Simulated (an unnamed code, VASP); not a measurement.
# BP: VASP beside the unnamed code, part 2 of 2

One calculation is typed for both programs; each brings its own data sets. How far apart do they land? The cell is taken from a series of runs on this material, whose earlier steps may have relaxed, scaled, displaced or heated it; both programs get it as it stands.

VASP 6.6.1 and the unnamed code.

So far: The starting structure; the unnamed code: zone-centre phonons, PBE.

## 3. VASP: zone-centre phonons, PBE

Level of this step: PBE; plane waves and PAW (B, P) (VASP).

The same cell, functional and mesh now go to VASP, with its own data sets.

Lines of VASP's logs that name or quote its potential files are left out.

INCAR reads:

```
SYSTEM = BP
PREC = Accurate
ENCUT = 500
EDIFF = 1E-08
NELM = 120
ISMEAR = 0
SIGMA = 0.01
LREAL = .FALSE.
ALGO = Normal
GGA = PE
NBANDS = 10
LORBIT = 11
LWAVE = .FALSE.
LCHARG = .FALSE.
ISIF = 2
IBRION = 8
LEPSILON = .TRUE.
LASPH = .TRUE.
GGA_COMPAT = .FALSE.
EFERMI = MIDGAP
KPAR = 2
```

POSCAR reads:

```
BP
1.0
    0.0000000000      2.2627570599      2.2627570599
    2.2627570599      0.0000000000      2.2627570599
    2.2627570599      2.2627570599      0.0000000000
B P
1 1
Direct
    0.0000000000      0.0000000000      0.0000000000
    0.2500000000      0.2500000000      0.2500000000
```

KPOINTS reads:

```
Automatic mesh
0
Gamma
12 12 12
0 0 0
```

PAW data sets: B and P (PBE family, release 64).

Run with:

```sh
> mpirun -np 2 vasp_std
```

Numbers of over 12 decimals in the logs are rounded to 6 here.

Output:

```text
[banner, memory and clock lines left out]
running    2 mpi-ranks, on    1 nodes
 distrk:  each k-point on    1 cores,    2 groups
 distr:  one band on    1 cores,    1 groups

 POSCAR found type information on POSCAR B P
 POSCAR found :  2 types and       2 ions
 LDA part: xc-table for (Slater+PW92), standard interpolation
 POSCAR, INCAR and KPOINTS ok, starting setup
 FFT: planning ... GRIDC
 FFT: planning ... GRID_SOFT
 FFT: planning ... GRID
 WAVECAR not read
 entering main loop
       N       E                     dE             d eps       ncg     rms          rms(c)
DAV:   1     0.909627612610E+01    0.90963E+01   -0.39409E+03  1440   0.699E+02
DAV:   2    -0.131524503994E+02   -0.22249E+02   -0.21209E+02  2130   0.109E+02
DAV:   3    -0.136516767817E+02   -0.49923E+00   -0.49810E+00  1766   0.156E+01
DAV:   4    -0.136535537856E+02   -0.18770E-02   -0.18766E-02  1810   0.107E+00
DAV:   5    -0.136535619004E+02   -0.81147E-05   -0.81146E-05  1734   0.669E-02    0.729E+00
DAV:   6    -0.130290906595E+02    0.62447E+00   -0.14721E+00  1630   0.568E+00    0.395E+00
DAV:   7    -0.129359242293E+02    0.93166E-01   -0.24929E-01  1880   0.266E+00    0.133E+00
DAV:   8    -0.129279227622E+02    0.80015E-02   -0.28684E-02  1686   0.101E+00    0.208E-01
DAV:   9    -0.129282334849E+02   -0.31072E-03   -0.65378E-04  1650   0.187E-01    0.124E-01
DAV:  10    -0.129284300308E+02   -0.19655E-03   -0.28320E-04  1714   0.110E-01    0.295E-02
DAV:  11    -0.129284392145E+02   -0.91837E-05   -0.99594E-06  1860   0.225E-02    0.318E-02
DAV:  12    -0.129284401836E+02   -0.96914E-06   -0.39371E-06  1642   0.108E-02    0.880E-03
DAV:  13    -0.129284401226E+02    0.61068E-07   -0.83491E-08  1796   0.212E-03    0.472E-03
DAV:  14    -0.129284401922E+02   -0.69620E-07   -0.31070E-08  1620   0.106E-03    0.175E-04
DAV:  15    -0.129284401721E+02    0.20086E-07   -0.21640E-09   820   0.320E-04    0.670E-04
DAV:  16    -0.129284401739E+02   -0.17949E-08   -0.54072E-10   772   0.127E-04
   1 F= -.12928440E+02 E0= -.12928440E+02  d E =0.000000E+00
 Linear response reoptimize wavefunctions to high precision
DAV:   1    -0.129284401734E+02    0.50943E-09   -0.41790E-11   896   0.410E-05
DAV:   2    -0.129284401734E+02    0.93223E-11   -0.20707E-12   766   0.112E-05
 Linear response G [H, r] |phi>, progress :
  Direction:   1
       N       E                     dE             d eps       ncg     rms
RMM:   1    -0.443076185939E+02   -0.44308E+02   -0.88968E+01  3624   0.447E+01
RMM:   2    -0.330865435061E+02    0.11221E+02   -0.30097E+00  2347   0.113E+01
RMM:   3    -0.330520100932E+02    0.34533E-01   -0.66357E-02  2474   0.121E+00
RMM:   4    -0.330479405305E+02    0.40696E-02    0.89480E-03  2558   0.152E-01
RMM:   5    -0.330488116891E+02   -0.87116E-03    0.66553E-04  2556   0.201E-02
RMM:   6    -0.330488627097E+02   -0.51021E-04    0.16687E-04  2639   0.305E-03
RMM:   7    -0.330488776186E+02   -0.14909E-04    0.18547E-05  2540   0.526E-04
RMM:   8    -0.330488792972E+02   -0.16786E-05    0.20766E-06  2195   0.144E-04
RMM:   9    -0.330488792066E+02    0.90605E-07    0.85727E-06  1814   0.966E-05
RMM:  10    -0.330488791032E+02    0.10338E-06    0.12347E-05  1662   0.952E-05
RMM:  11    -0.330488790320E+02    0.71174E-07   -0.29126E-05  1455   0.949E-05
RMM:  12    -0.330488791588E+02   -0.12671E-06   -0.10826E-04  1232   0.953E-05
 Linear response G [H, r] |phi>, progress :
  Direction:   2
       N       E                     dE             d eps       ncg     rms
RMM:   1    -0.408497175021E+02   -0.40850E+02   -0.85041E+01  3609   0.427E+01
RMM:   2    -0.339733566033E+02    0.68764E+01   -0.20408E+00  2324   0.962E+00
RMM:   3    -0.339581535146E+02    0.15203E-01   -0.50492E-02  2459   0.999E-01
RMM:   4    -0.339544679218E+02    0.36856E-02    0.90014E-03  2552   0.128E-01
RMM:   5    -0.339553328032E+02   -0.86488E-03    0.66001E-04  2551   0.169E-02
RMM:   6    -0.339553833050E+02   -0.50502E-04    0.16402E-04  2627   0.259E-03
RMM:   7    -0.339553985054E+02   -0.15200E-04    0.15214E-05  2508   0.444E-04
RMM:   8    -0.339554006507E+02   -0.21453E-05    0.84897E-07  2139   0.126E-04
RMM:   9    -0.339554006855E+02   -0.34846E-07    0.43662E-06  1859   0.884E-05
RMM:  10    -0.339554007524E+02   -0.66851E-07    0.13534E-05  1731   0.875E-05
RMM:  11    -0.339554007668E+02   -0.14378E-07    0.12502E-05  1472   0.871E-05
RMM:  12    -0.339554007677E+02   -0.92818E-09    0.10598E-05  1192   0.870E-05
 Linear response G [H, r] |phi>, progress :
  Direction:   3
       N       E                     dE             d eps       ncg     rms
RMM:   1    -0.246956050260E+02   -0.24696E+02    0.68206E+01  3495   0.417E+01
RMM:   2    -0.203102982055E+02    0.43853E+01   -0.23504E+00  2312   0.101E+01
RMM:   3    -0.202855127932E+02    0.24785E-01   -0.41772E-02  2444   0.114E+00
RMM:   4    -0.202848786984E+02    0.63409E-03   -0.42029E-04  2508   0.145E-01
RMM:   5    -0.202848807604E+02   -0.20619E-05   -0.11601E-05  2521   0.202E-02
RMM:   6    -0.202848809016E+02   -0.14122E-06    0.59704E-08  2563   0.311E-03
RMM:   7    -0.202848809061E+02   -0.45014E-08    0.10946E-06  2448   0.546E-04
RMM:   8    -0.202848808744E+02    0.31716E-07    0.34020E-06  2128   0.142E-04
RMM:   9    -0.202848809007E+02   -0.26375E-07    0.21772E-07  1832   0.881E-05
[...]
RMM:   6    -0.561837710257E+00   -0.11490E-03   -0.37571E-06  9661   0.126E-02    0.103E-02
RMM:   7    -0.562080920966E+00   -0.24321E-03   -0.18506E-06  9373   0.980E-03    0.556E-04
RMM:   8    -0.562090139921E+00   -0.92190E-05   -0.43908E-08 10046   0.857E-04    0.264E-04
RMM:   9    -0.562093690047E+00   -0.35501E-05   -0.13308E-08  9765   0.499E-04    0.969E-05
RMM:  10    -0.562093819900E+00   -0.12985E-06    0.36983E-09  8115   0.560E-05    0.274E-05
RMM:  11    -0.562093995841E+00   -0.17594E-06    0.16832E-11  7226   0.655E-05    0.315E-06
 change of polarisation eV/A/(eV/A) component  1 :     1.051     0.268     0.168
 dielectric tensor                  component  1 :     9.207     2.090     1.312
 Linear response to external field, progress :
  Direction:   2
       N       E                     dE             d eps       ncg     rms          rms(c)
RMM:   1    -0.527351526980E+00   -0.52735E+00   -0.23563E+00 12689   0.295E+00
RMM:   2    -0.547393182386E+00   -0.20042E-01   -0.52926E-03  9112   0.448E-01    0.122E+00
RMM:   3    -0.536311251203E+00    0.11082E-01   -0.65706E-03  9320   0.470E-01    0.701E-01
RMM:   4    -0.555235045326E+00   -0.18924E-01   -0.68965E-03  9220   0.496E-01    0.129E-01
RMM:   5    -0.561722754694E+00   -0.64877E-02   -0.19496E-04  9292   0.987E-02    0.210E-02
RMM:   6    -0.561837601964E+00   -0.11485E-03   -0.37824E-06  9658   0.126E-02    0.103E-02
RMM:   7    -0.562080833276E+00   -0.24323E-03   -0.18598E-06  9385   0.980E-03    0.556E-04
RMM:   8    -0.562090051502E+00   -0.92182E-05   -0.50751E-08 10042   0.857E-04    0.264E-04
RMM:   9    -0.562093601176E+00   -0.35497E-05   -0.18877E-08  9781   0.499E-04    0.970E-05
RMM:  10    -0.562093732140E+00   -0.13096E-06   -0.17364E-09  8104   0.562E-05    0.274E-05
RMM:  11    -0.562093907063E+00   -0.17492E-06   -0.42823E-09  7200   0.656E-05    0.323E-06
 change of polarisation eV/A/(eV/A) component  2 :     0.213     1.051     0.174
 dielectric tensor                  component  2 :     1.662     9.207     1.361
 Linear response to external field, progress :
  Direction:   3
       N       E                     dE             d eps       ncg     rms          rms(c)
RMM:   1    -0.527358418924E+00   -0.52736E+00   -0.23564E+00 12691   0.295E+00
RMM:   2    -0.547392626233E+00   -0.20034E-01   -0.53032E-03  9115   0.448E-01    0.122E+00
RMM:   3    -0.536311151259E+00    0.11081E-01   -0.65732E-03  9320   0.470E-01    0.701E-01
RMM:   4    -0.555234772093E+00   -0.18924E-01   -0.68978E-03  9221   0.496E-01    0.129E-01
RMM:   5    -0.561722661984E+00   -0.64879E-02   -0.19496E-04  9291   0.988E-02    0.210E-02
RMM:   6    -0.561837669843E+00   -0.11501E-03   -0.37765E-06  9665   0.126E-02    0.103E-02
RMM:   7    -0.562080839111E+00   -0.24317E-03   -0.18537E-06  9392   0.980E-03    0.556E-04
RMM:   8    -0.562090062530E+00   -0.92234E-05   -0.45898E-08 10050   0.857E-04    0.264E-04
RMM:   9    -0.562093609198E+00   -0.35467E-05   -0.13835E-08  9755   0.499E-04    0.969E-05
RMM:  10    -0.562093740465E+00   -0.13127E-06    0.32140E-09  8089   0.560E-05    0.274E-05
RMM:  11    -0.562093916092E+00   -0.17563E-06    0.19725E-09  7212   0.655E-05    0.322E-06
 change of polarisation eV/A/(eV/A) component  3 :     0.177     0.259     1.051
 dielectric tensor                  component  3 :     1.381     2.020     9.207
 Linear response DOF=           2
 Linear response progress:
  Degree of freedom:   1/  2
       N       E                     dE             d eps       ncg     rms          rms(c)
RMM:   1    -0.456331364892E-01   -0.45633E-01   -0.59135E-03 13674   0.115E+00
RMM:   2    -0.420324895504E-01    0.36006E-02   -0.19330E-03  8822   0.240E-01    0.144E-01
RMM:   3    -0.419784901713E-01    0.53999E-04   -0.39736E-04  9133   0.852E-02    0.766E-02
RMM:   4    -0.423639117246E-01   -0.38542E-03   -0.32819E-04  8890   0.817E-02    0.965E-03
RMM:   5    -0.423177658990E-01    0.46146E-04   -0.89928E-06  9477   0.119E-02    0.115E-03
RMM:   6    -0.423173178453E-01    0.44805E-06   -0.86001E-07  9465   0.153E-03    0.550E-04
RMM:   7    -0.423157038696E-01    0.16140E-05   -0.72697E-07  9623   0.481E-04    0.112E-04
RMM:   8    -0.423160406732E-01   -0.33680E-06   -0.18542E-07  9741   0.119E-04    0.265E-05
RMM:   9    -0.423159162523E-01    0.12442E-06   -0.50703E-08  9939   0.378E-05    0.551E-06
RMM:  10    -0.423159431082E-01   -0.26856E-07   -0.15298E-07 10000   0.110E-05    0.141E-06
RMM:  11    -0.423159328360E-01    0.10272E-07   -0.16744E-07  9129   0.456E-06    0.364E-07
RMM:  12    -0.423159358367E-01   -0.30007E-08   -0.16296E-07  5855   0.262E-06    0.106E-07
RMM:  13    -0.423159356643E-01    0.17241E-09   -0.15830E-07  3879   0.266E-06    0.161E-08
 first order change of Fermi-energy  -0.25923E+01
 force on displaced ion       1 direction 1 : -19.358  -0.000  -0.000
 Born effective charge ion    1 direction 1 :  -0.524   0.000   0.000
 Linear response progress:
  Degree of freedom:   2/  2
       N       E                     dE             d eps       ncg     rms          rms(c)
RMM:   1    -0.435306022354E-01   -0.43531E-01    0.36518E-03 13026   0.142E+00
RMM:   2    -0.405481741539E-01    0.29824E-02    0.86219E-04  8687   0.220E-01    0.147E-01
RMM:   3    -0.407373483378E-01   -0.18917E-03    0.34172E-05  9237   0.371E-02    0.841E-02
RMM:   4    -0.410245846994E-01   -0.28724E-03   -0.11001E-04  9066   0.383E-02    0.866E-03
RMM:   5    -0.409823262936E-01    0.42258E-04   -0.15446E-05  9598   0.660E-03    0.422E-03
RMM:   6    -0.409735810163E-01    0.87453E-05   -0.11567E-06  9528   0.976E-04    0.256E-03
RMM:   7    -0.409717741197E-01    0.18069E-05    0.30189E-07  9441   0.794E-04    0.117E-04
RMM:   8    -0.409710197167E-01    0.75440E-06    0.44611E-07  9711   0.104E-04    0.493E-05
RMM:   9    -0.409709646706E-01    0.55046E-07    0.57172E-07  9750   0.421E-05    0.161E-05
RMM:  10    -0.409709933087E-01   -0.28638E-07    0.51999E-07 10091   0.124E-05    0.103E-05
RMM:  11    -0.409709950558E-01   -0.17471E-08    0.47259E-07  9236   0.587E-06    0.310E-07
RMM:  12    -0.409709982671E-01   -0.32113E-08    0.44114E-07  6251   0.340E-06    0.189E-07
RMM:  13    -0.409709983338E-01   -0.66715E-10    0.44597E-07  3816   0.341E-06    0.109E-08
 first order change of Fermi-energy   0.25926E+01
 force on displaced ion       2 direction 1 : -19.363  -0.000  -0.000
 Born effective charge ion    2 direction 1 :   0.521   0.000   0.000
 Born effective charges drift removed
 Linear response finished
```

Parts of OUTCAR (step 3):

```text
ion  position               nearest neighbor table
   1  0.000  0.000  0.000-   2 1.96   2 1.96   2 1.96   2 1.96
   2  0.250  0.250  0.250-   1 1.96   1 1.96   1 1.96   1 1.96

  LATTYP: Found a face centered cubic cell.
 ALAT       =     4.5255141198

 Subroutine GETGRP returns: Found 24 space group operations
 (whereof 24 operations were pure point group operations)

The static configuration has the point symmetry T_d .

 Found     72 irreducible k-points:

   k-points           NKPTS =     72   k-points in BZ     NKDIM =     72   number of bands    NBANDS=     10

   dimension x,y,z NGX =    24 NGY =   24 NGZ =   24
   dimension x,y,z NGXF=    48 NGYF=   48 NGZF=   48

   ENCUT  =  500.0 eV  36.75 Ry    6.06 a.u.   5.83  5.83  5.83*2*pi/ulx,y,z

   NELECT =       8.0000    total number of electrons

 k-points in reciprocal lattice and weights: Automatic mesh
   0.00000000  0.00000000  0.00000000       0.001
   0.08333333  0.00000000  0.00000000       0.005
   0.16666667  0.00000000  0.00000000       0.005
   0.25000000  0.00000000  0.00000000       0.005
   0.33333333  0.00000000  0.00000000       0.005
   0.41666667  0.00000000  0.00000000       0.005
   0.50000000  0.00000000  0.00000000       0.002
   0.08333333  0.08333333  0.00000000       0.003
   0.16666667  0.08333333  0.00000000       0.014
[...]
-0.33333333  0.50000000  0.16666667       0.007
  -0.25000000  0.50000000  0.25000000       0.003

 average (electrostatic) potential at core
       1 -24.6732       2 -81.1861

  Total        0.3317906      0.3317906      0.3317906     -0.0000000     -0.0000000      0.0000000
  in kB       22.9419760     22.9419760     22.9419760     -0.0000000     -0.0000000      0.0000000
  external PRESSURE =      22.9419760 kB  Pullay stress =       0.0000000 kB

  energy-cutoff  :      500.00
  volume of cell :       23.17
      direct lattice vectors                 reciprocal lattice vectors
     0.000000000  2.262757060  2.262757060    -0.220969369  0.220969369  0.220969369
     2.262757060  0.000000000  2.262757060     0.220969369 -0.220969369  0.220969369
     2.262757060  2.262757060  0.000000000     0.220969369  0.220969369 -0.220969369

 POSITION                                       TOTAL-FORCE (eV/Angst)
 -----------------------------------------------------------------------------------
      0.00000      0.00000      0.00000        -0.000000     -0.000000     -0.000000
      1.13138      1.13138      1.13138         0.000000      0.000000      0.000000
 -----------------------------------------------------------------------------------
    total drift:                                0.000000      0.000000      0.000000

 MACROSCOPIC STATIC DIELECTRIC TENSOR (including local field effects in DFT)
 ------------------------------------------------------
           9.206543     0.000000    -0.000000
          -0.000000     9.206543    -0.000000
          -0.000000     0.000000     9.206543
 ------------------------------------------------------

 PIEZOELECTRIC TENSOR (including local field effects)  for field in x, y, z        (C/m^2)
          XX          YY          ZZ          XY          YZ          ZX
  --------------------------------------------------------------------------------
  x     0.00000     0.00000     0.00000     0.00000     0.12542     0.00000
  y    -0.00000     0.00000     0.00000     0.00000     0.00000     0.12542
  z     0.00000    -0.00000     0.00000     0.12542     0.00000     0.00000

 BORN EFFECTIVE CHARGES (including local field effects) (in |e|, cummulative output)
 ---------------------------------------------------------------------------------
 ion    1
    1    -0.52423     0.00000     0.00000
    2    -0.00000    -0.52423    -0.00000
    3    -0.00000    -0.00000    -0.52423
 ion    2
    1     0.52423    -0.00000    -0.00000
    2     0.00000     0.52423     0.00000
    3     0.00000     0.00000     0.52423

 Eigenvectors and eigenvalues of the dynamical matrix
 ----------------------------------------------------

   1 f  =   24.298259 THz   152.670461 2PiTHz  810.502661 cm-1   100.489477 meV
             X         Y         Z           dx          dy          dz
      0.000000  0.000000  0.000000     0.000000    0.860940    0.000000
      1.131379  1.131379  1.131379     0.000000   -0.508707    0.000000

   2 f  =   24.298259 THz   152.670461 2PiTHz  810.502661 cm-1   100.489477 meV
             X         Y         Z           dx          dy          dz
      0.000000  0.000000  0.000000     0.860940    0.000000    0.000000
      1.131379  1.131379  1.131379    -0.508707    0.000000    0.000000

   3 f  =   24.298259 THz   152.670461 2PiTHz  810.502661 cm-1   100.489477 meV
             X         Y         Z           dx          dy          dz
      0.000000  0.000000  0.000000     0.000000    0.000000    0.860940
      1.131379  1.131379  1.131379     0.000000    0.000000   -0.508707

   4 f/i=    0.001483 THz     0.009317 2PiTHz    0.049461 cm-1     0.006132 meV
             X         Y         Z           dx          dy          dz
      0.000000  0.000000  0.000000    -0.508707    0.000000    0.000000
      1.131379  1.131379  1.131379    -0.860940    0.000000    0.000000

   5 f/i=    0.001483 THz     0.009317 2PiTHz    0.049461 cm-1     0.006132 meV
             X         Y         Z           dx          dy          dz
      0.000000  0.000000  0.000000     0.000000   -0.508707    0.000000
      1.131379  1.131379  1.131379     0.000000   -0.860940    0.000000

   6 f/i=    0.001483 THz     0.009317 2PiTHz    0.049461 cm-1     0.006132 meV
             X         Y         Z           dx          dy          dz
      0.000000  0.000000  0.000000     0.000000    0.000000   -0.508707
      1.131379  1.131379  1.131379     0.000000    0.000000   -0.860940

 MACROSCOPIC STATIC DIELECTRIC TENSOR IONIC CONTRIBUTION
 ------------------------------------------------------
           0.110851     0.000000    -0.000000
           0.000000     0.110851     0.000000
          -0.000000     0.000000     0.110851
 ------------------------------------------------------

 ELASTIC MODULI CONTR FROM IONIC RELAXATION (kBar)
 Direction    XX          YY          ZZ          XY          YZ          ZX
 --------------------------------------------------------------------------------
 XX          -0.0000     -0.0000     -0.0000      0.0000      0.0000      0.0000
 YY          -0.0000     -0.0000     -0.0000      0.0000      0.0000     -0.0000
 ZZ          -0.0000     -0.0000     -0.0000      0.0000      0.0000      0.0000
 XY           0.0000      0.0000      0.0000   -193.6092      0.0000     -0.0000
 YZ           0.0000      0.0000      0.0000      0.0000   -193.6092     -0.0000
 ZX           0.0000     -0.0000      0.0000     -0.0000     -0.0000   -193.6092
 --------------------------------------------------------------------------------

 PIEZOELECTRIC TENSOR IONIC CONTR  for field in x, y, z        (C/m^2)
          XX          YY          ZZ          XY          YZ          ZX
  --------------------------------------------------------------------------------
  x     0.00000     0.00000     0.00000     0.00000    -0.13785    -0.00000
  y     0.00000    -0.00000     0.00000    -0.00000    -0.00000    -0.13785
  z     0.00000     0.00000     0.00000    -0.13785     0.00000    -0.00000
```

## 4. Comparison

Known differences besides the potentials themselves: fixed occupations in the unnamed code, narrow Gaussian smearing in VASP; VASP's run holds the zone centre alone; VASP's response is taken on the typed mesh, the unnamed code refines its own for the field response alone; the cutoff is 420 eV in the unnamed code and 500 eV in VASP. Total energies have different zeros and are not compared.

The two programs side by side:

| quantity | unnamed code | VASP | difference |
| --- | --- | --- | --- |
| ε∞ xx | 9.15 | 9.21 | -0.61 % |
| ε∞ yy | 9.15 | 9.21 | -0.61 % |
| ε∞ zz | 9.15 | 9.21 | -0.61 % |
| Born charge of B1 (mean of the diagonal) (e) | -0.54 | -0.52 | -0.02 |
| Born charge of P2 (mean of the diagonal) (e) | 0.54 | 0.52 | +0.02 |
| optical mode 1 to 3 (cm⁻¹) | 811.8 | 810.5 | +0.16 % |

Modes are paired by rising frequency, not by their patterns, so a pair may set unlike modes beside each other; they are those without the splitting of longitudinal modes.

## 5. What came out

```json
{"r.m.s. difference of the optical zone-centre modes, each program's sorted by frequency (zone-centre phonons, PBE)": "1.3 cm⁻¹", "difference in ε∞ xx (zone-centre phonons, PBE)": "-0.6 %"}
```

The r.m.s. difference of the optical zone-centre modes, each program's sorted by frequency is 1.3 cm⁻¹ (zone-centre phonons, PBE). Among the rows given in per cent, the largest difference of the zone-centre phonons, PBE pair is in ε∞ xx, -0.6 %. How closely two codes agree says nothing of how well the functional describes the real material.

[Lines on the potential files, build, host, timing and source positions are cut from VASP's logs without a mark.]

[Logs are printed without paths, hosts, clocks, repeated set-up lines and the standing remarks that a program may print on its own settings, such as how far it seeks lower states.]

[Hosts, paths, dates, database ids (printed as entryN), source tags and the programs' standing remarks are cut or masked in the printed files.]

[VASP runs that did not converge can be left out without a line of their own.]
